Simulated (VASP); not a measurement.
# BaPdI4O12 (P1) in VASP: electric field gradients with PBE

Aim: the electric field gradients of BaPdI4O12 with PBE.

Program: VASP 6.6.1. These are calculated values, not measurements. Logs are shortened: lines on timing, memory, paths and dates and some standing lists are left out, and cuts for length are marked.

### 1 The structure

The typed cell holds 18 atoms: a = 6.020 Å, b = 7.516 Å, c = 8.181 Å, α = 105.45°, β = 94.58°, γ = 112.85°.

The cell comes from a database or a generator and needn't be the stable form of this composition.

### 2 Electric field gradients, PBE

INCAR reads:

```
SYSTEM = BaPdI4O12
PREC = Accurate
ENCUT = 520
EDIFF = 1E-8
ISMEAR = -1
SIGMA = 0.02
LREAL = Auto
LASPH = .TRUE.
NELM = 100
ALGO = Fast
ISIF = 2
LWAVE = .FALSE.
LCHARG = .FALSE.
GGA = PE
LEFG = .TRUE.
NBANDS = 75
```

KPOINTS reads:

```
regular mesh
0
G
  4 4 3
  0 0 0
```

POSCAR reads:

```
BaPdI4O12
1.0
    6.0196405008      0.0000000000      0.0000000000
   -2.9191194005      6.9257001043      0.0000000000
   -0.6534150934     -2.6404392545      7.7154628219
Ba Pd I O
1 1 4 12
Direct
    0.0254770000      0.7437930000      0.7543620000
    0.2560130000      0.7415900000      0.2261000000
    0.3307320000      0.3846620000      0.9247240000
    0.3324030000      0.4419960000      0.4434580000
    0.6352420000      0.0881150000      0.6012790000
    0.7120380000      0.0470640000      0.0931230000
    0.1427960000      0.5336900000      0.9867150000
    0.4497320000      0.3897080000      0.1382270000
    0.0582360000      0.1386470000      0.8452500000
    0.1166510000      0.5289710000      0.3447010000
    0.2006030000      0.4502610000      0.6392010000
    0.6095950000      0.6830860000      0.5265170000
    0.3225040000      0.9545050000      0.4567570000
    0.6573940000      0.3446810000      0.6323800000
    0.5065570000      0.0507090000      0.7929110000
    0.3755040000      0.9530160000      0.1028650000
    0.8419780000      0.0859400000      0.3161900000
    0.7206650000      0.8062370000      0.9792890000
```

Potentials or basis: VASP PAW PBE potentials, release 64 (Ba_sv, Pd, I, O).

Started as:

```console
$ cat potpaw_PBE.64/Ba_sv/POTCAR potpaw_PBE.64/Pd/POTCAR potpaw_PBE.64/I/POTCAR potpaw_PBE.64/O/POTCAR > POTCAR
$ mpirun -np 1 vasp_std > vasp.out
```

OUTCAR:

```text
SYSTEM = BaPdI4O12
   PREC = Accurate
   ENCUT = 520
   EDIFF = 1E-8
   ISMEAR = -1
   LREAL = Auto
   LASPH = .TRUE.
   NELM = 100
   ISIF = 2
   GGA = PE

 ion  position               nearest neighbor table
   1  0.025  0.744  0.754-  18 2.78  11 2.78   9 2.78  14 2.79  12 2.80  15 2.84   7 2.98  16 3.02
                             4 3.99   2 4.00   5 4.10   4 4.11   6 4.15
   2  0.256  0.742  0.226-  13 2.01   7 2.02  10 2.03  16 2.03   6 3.30   3 3.33   4 3.35   5 3.38
                             1 4.00
   3  0.331  0.385  0.925-   8 1.82   9 1.83   7 1.89  11 2.63   2 3.33
   4  0.332  0.442  0.443-  12 1.83  11 1.84  10 1.88   8 2.62   2 3.35   1 3.99   1 4.11
   5  0.635  0.088  0.601-  14 1.83  15 1.84  13 1.87  17 2.73   2 3.38   1 4.10
   6  0.712  0.047  0.093-  18 1.82  17 1.83  16 1.89  15 2.67   2 3.30   1 4.15
   7  0.143  0.534  0.987-   3 1.89   2 2.02   1 2.98
   8  0.450  0.390  0.138-   3 1.82   4 2.62
   9  0.058  0.139  0.845-   3 1.83   1 2.78
  10  0.117  0.529  0.345-   4 1.88   2 2.03
  11  0.201  0.450  0.639-   4 1.84   3 2.63   1 2.78
  12  0.610  0.683  0.527-   4 1.83   1 2.80
  13  0.323  0.955  0.457-   5 1.87   2 2.01
  14  0.657  0.345  0.632-   5 1.83   1 2.79
  15  0.507  0.051  0.793-   5 1.84   6 2.67   1 2.84
  16  0.376  0.953  0.103-   6 1.89   2 2.03   1 3.02
  17  0.842  0.086  0.316-   6 1.83   5 2.73
  18  0.721  0.806  0.979-   6 1.82   1 2.78

  LATTYP: Found a triclinic cell.
 ALAT       =     6.0196405008
 B/A-ratio  =     1.7504492753
 C/A-ratio  =     1.2485389203
 COS(alpha) =     0.0150586458
 COS(beta)  =     0.3883999977
 COS(gamma) =     0.6332929557

  Lattice vectors:

 A1 = (  -6.0196405008,   0.0000000000,   0.0000000000)
 A2 = (  -6.6730555942,  -2.6404392545,   7.7154628219)
 A3 = (  -2.9191194005,   6.9257001043,   0.0000000000)

Analysis of symmetry for initial positions (statically):
=====================================================================
 Subroutine PRICEL returns:
 Original cell was already a primitive cell.

 Routine SETGRP: Setting up the symmetry group for a
 triclinic supercell.

 Subroutine GETGRP returns: Found  1 space group operations
 (whereof  1 operations were pure point group operations)
 out of a pool of  2 trial point group operations.

The static configuration has the point symmetry C_1 .

Analysis of symmetry for dynamics (positions and initial velocities):
=====================================================================
 Subroutine PRICEL returns:
 Original cell was already a primitive cell.

 Routine SETGRP: Setting up the symmetry group for a
 triclinic supercell.

 Subroutine GETGRP returns: Found  1 space group operations
 (whereof  1 operations were pure point group operations)
 out of a pool of  2 trial point group operations.

The dynamic configuration has the point symmetry C_1 .

 Subroutine INISYM returns: Found  1 space group operations
 (whereof  1 operations are pure point group operations),
 and found     1 'primitive' translations

----------------------------------------------------------------------------------------

                                     Primitive cell

  volume of cell :     321.6594

  direct lattice vectors                    reciprocal lattice vectors
     6.019640501  0.000000000  0.000000000     0.166122877  0.070019277  0.038031269
    -2.919119401  6.925700104  0.000000000     0.000000000  0.144389735  0.049414057
    -0.653415093 -2.640439254  7.715462822     0.000000000  0.000000000  0.129609853

  length of vectors
     6.019640501  7.515755452  8.180906875     0.184244096  0.152611089  0.129609853

  position of ions in fractional coordinates (direct lattice)
     0.025477000  0.743793000  0.754362000
     0.256013000  0.741590000  0.226100000
     0.330732000  0.384662000  0.924724000
     0.332403000  0.441996000  0.443458000
     0.635242000  0.088115000  0.601279000
[... 113 lines left out ...]
   ISYM   =      2    0-nonsym 1-usesym 2-fastsym
   POTIM  = 0.5000    time-step for ionic-motion
   TEBEG  =    0.0;   TEEND  =   0.0 temperature during run
   PSTRESS=    0.0 pullay stress
   NELECT =     120.0000    total number of electrons
   NUPDOWN=      -1.0000    fix difference up-down
   EMIN   =  10.00;   EMAX   =-10.00  energy-range for DOS
   EFERMI =   0.00;   METHOD = LEGACY
   ISMEAR =    -1;   SIGMA  =   0.02  broadening in eV -4-tet -1-fermi 0-gaus
   EFERMI_NEDOS =   21; number of points for ismear=-14 and -15
   IALGO  =     68    algorithm
   IMIX   =      4    mixing-type and parameters
     AMIX     =   0.40;   BMIX     =  1.00
     AMIX_MAG =   1.60;   BMIX_MAG =  1.00
  volume/ion in A,a.u.               =      17.87       120.59
  Fermi-wavevector in a.u.,A,eV,Ry     =   1.178519  2.227078 18.897220  1.388907
  Thomas-Fermi vector in A             =   2.314846
   LORBIT       =      0    0 simple, 1 ext, 2 COOP (PROOUT), +10 PAW based schemes
   GGA     = PE    functional components
   LHFCALC =     F    Hartree Fock is set to
   AEXX    =    0.0000 exact exchange contribution
   IVDW    =     0    specifies the selected vdW correction
   LEPSILON=     F    determine dielectric tensor
   LRPA    =     F    only Hartree local field effects (RPA)
 non-spin polarized calculation
 RMM-DIIS sequential band-by-band and
  energy-cutoff  :      520.00
  volume of cell :      321.66
 maximum number of plane-waves:      8690
 NGX is ok and might be reduce to    48
   NGX = 23   NGY = 27   NGZ = 31

 number of electron     119.9999995 magnetization

 Free energy of the ion-electron system (eV)
  ---------------------------------------------------
  ext. energy  EPLUGINS =         0.00000000
  ---------------------------------------------------
  free energy    TOTEN  =       -85.31363243 eV

  energy without entropy =      -85.31363243  energy(sigma->0) =      -85.31363243

 E-fermi :   3.1172     XC(G=0):  -9.0349

 val. band max:        2.5994385367   @ k =   0.0000   0.0000   0.3333
 cond. band min:       4.5095945506   @ k =  -0.2500  -0.2500   0.3333
 fundamental gap:      1.9101560140
 Fermi energy:         3.1172347195

 k-point     1 :       0.0000    0.0000    0.0000
  band No.  band energies     occupation
      1     -23.0618      2.00000
      2     -18.0875      2.00000
      3     -17.7403      2.00000
      4     -17.6610      2.00000
      5     -17.5795      2.00000
      6     -15.5615      2.00000
[... 1789 lines left out ...]
     71       7.4618      0.00000
     72       7.8837      0.00000

 [... further k-points ...]

 [bands above 72 left out]

------------------------ aborting loop because EDIFF is reached ----------------------------------------

  FORCE on cell =-STRESS in cart. coord.  units (eV):
  Direction    XX          YY          ZZ          XY          YZ          ZX
  --------------------------------------------------------------------------------------
  -------------------------------------------------------------------------------------
  Total        0.5604736      0.1974369      0.0417630     -0.2635138      0.1519065      0.0663585
  in kB        2.7917049      0.9834283      0.2080207     -1.3125557      0.7566425      0.3305301
  external PRESSURE =       1.3277180 kB  Pullay stress =       0.0000000 kB

 VOLUME and BASIS-vectors are now :
 -----------------------------------------------------------------------------
  energy-cutoff  :      520.00
  volume of cell :      321.66
      direct lattice vectors                 reciprocal lattice vectors
     6.019640501  0.000000000  0.000000000     0.166122877  0.070019277  0.038031269
    -2.919119401  6.925700104  0.000000000     0.000000000  0.144389735  0.049414057
    -0.653415093 -2.640439254  7.715462822     0.000000000  0.000000000  0.129609853

 POSITION                                       TOTAL-FORCE (eV/Angst)
 -----------------------------------------------------------------------------------
     -2.51077      3.15944      5.82025         0.057106      0.005218     -0.010541
     -0.77142      4.53903      1.74447        -0.095625      0.038330     -0.024047
      0.26378      0.22238      7.13467        -0.010426      0.023548     -0.054408
      0.42095      1.89021      3.42148        -0.026039     -0.026836      0.021904
      3.17383     -0.97738      4.63915         0.046542     -0.064082     -0.025317
      4.08798      0.08007      0.71849        -0.048564      0.035167     -0.057345
[... 10 lines left out ...]
      4.61093     -0.23969      2.43955         0.046384     -0.014324      0.069405
      1.34476      2.99800      7.55567         0.036754     -0.074192      0.017744
 -----------------------------------------------------------------------------------
    total drift:                               -0.003000     -0.012418     -0.001371

  FREE ENERGIE OF THE ION-ELECTRON SYSTEM (eV)
  ---------------------------------------------------
  free  energy   TOTEN  =       -85.3136324264 eV

  energy  without entropy=      -85.3136324264  energy(sigma->0) =      -85.31363243

 Electric field gradients (V/A^2)
---------------------------------------------------------------------
 ion       V_xx      V_yy      V_zz      V_xy      V_xz      V_yz
---------------------------------------------------------------------
   1     -25.231   -42.555    67.786    23.484    -4.528   -73.341
   2     -97.284    59.474    37.810     7.091   -21.188     7.278
   3     -41.466    62.795   -21.329  -240.496   273.440   190.752
   4     112.817  -160.537    47.720   243.268   166.103  -282.353
   5    -405.387   200.769   204.619   119.366   134.017   -36.364
   6     278.609  -412.789   134.180   -32.647    24.050   206.751
[... 10 lines left out ...]
  17     -31.516   -83.737   115.253     5.116    43.179   -34.854
  18     -21.208    56.732   -35.524   -66.698   -45.969    86.631
---------------------------------------------------------------------

 Electric field gradients after diagonalization (V/A^2)
 (convention: |V_zz| > |V_xx| > |V_yy|)
----------------------------------------------------------------------
 ion       V_xx      V_yy      V_zz     asymmetry (V_yy - V_xx)/ V_zz
----------------------------------------------------------------------
   1     -85.279   -20.746   106.025       0.609
   2      61.695    39.246  -100.940       0.222
   3     264.975   213.047  -478.022       0.109
   4     255.211   243.921  -499.132       0.023
   5     240.179   216.845  -457.023       0.051
   6     282.511   201.589  -484.100       0.167
[... 10 lines left out ...]
  17     -92.520   -39.353   131.873       0.403
  18     -88.302   -59.213   147.514       0.197
----------------------------------------------------------------------

           NMR quadrupolar parameters

 Cq : quadrupolar parameter    Cq=e*Q*V_zz/h
 eta: asymmetry parameters     (V_yy - V_xx)/ V_zz
 Q  : nuclear electric quadrupole moment in mb (millibarn)
----------------------------------------------------------------------
 ion       Cq(MHz)       eta       Q (mb)
----------------------------------------------------------------------
   1       0.256       0.609       1.000
   2      -0.244       0.222       1.000
   3      -1.156       0.109       1.000
   4      -1.207       0.023       1.000
   5      -1.105       0.051       1.000
   6      -1.171       0.167       1.000
[... 10 lines left out ...]
  17       0.319       0.403       1.000
  18       0.357       0.197       1.000
----------------------------------------------------------------------
```

Run time: 12 min. Hardware: 1 thread of Intel Xeon 6975P-C (Granite Rapids), shared host; peak memory 0.67 GiB.

Results:

```yaml
Free_energy: -85.3136 eV
Pressure: 0.1 GPa
Largest_force: 0.168 eV/Å
Band_gap_on_the_k_mesh: 1.91 eV, indirect (least direct gap 1.96 eV)
```

Forces in eV/Å, atoms in the order of the input:
```
Ba   0.057  0.005 -0.011
Pd  -0.096  0.038 -0.024
I   -0.010  0.024 -0.054
I   -0.026 -0.027  0.022
I    0.047 -0.064 -0.025
I   -0.049  0.035 -0.057
O   -0.047  0.059  0.129
O    0.047 -0.078  0.047
O   -0.031 -0.009 -0.031
O   -0.033  0.138 -0.075
O    0.105 -0.055  0.030
O    0.000  0.067  0.007
O    0.018 -0.042 -0.162
O   -0.037  0.041  0.042
O    0.033  0.044  0.040
O   -0.061 -0.087  0.035
O    0.046 -0.014  0.069
O    0.037 -0.074  0.018
```

Stress tensor (GPa, compression positive):
```
 0.28 -0.13  0.03
-0.13  0.10  0.08
 0.03  0.08  0.02
```

Levels at points of the mesh, in eV from the valence-band top:
```
           k point  band 58  band 59  band 60  band 61  band 62  band 63
(0.00, 0.00, 0.00)    -0.43    -0.17    -0.03     2.11     2.61     3.09
(0.50, 0.00, 0.00)    -0.46    -0.18    -0.03     2.12     2.83     2.99
(0.00, 0.50, 0.00)    -0.43    -0.21    -0.11     2.04     2.66     2.90
(0.50, 0.50, 0.00)    -0.45    -0.19    -0.04     2.12     2.83     2.91
```

Electric field gradients, principal values (V/Å²):
```csv
atom,Vxx,Vyy,Vzz
1 Ba,-20.746,-85.279,106.025
2 Pd,39.246,61.695,-100.940
3 I,213.047,264.975,-478.022
4 I,243.921,255.211,-499.132
5 I,216.845,240.179,-457.023
6 I,201.589,282.511,-484.100
7 O,-10.862,-126.962,137.824
8 O,-55.387,-81.468,136.854
9 O,-63.235,-77.201,140.437
10 O,-17.451,-124.464,141.915
11 O,-57.916,-77.106,135.021
12 O,-61.958,-86.552,148.511
13 O,-12.482,-124.031,136.514
14 O,-56.178,-85.980,142.158
15 O,-66.724,-69.229,135.953
16 O,-20.694,-117.343,138.038
17 O,-39.353,-92.520,131.873
18 O,-59.213,-88.302,147.514
```

Caveat: spin-orbit coupling is left out, which moves the levels of the heavy elements; an odd mesh through Γ misses points on the zone boundary, where band edges often lie.
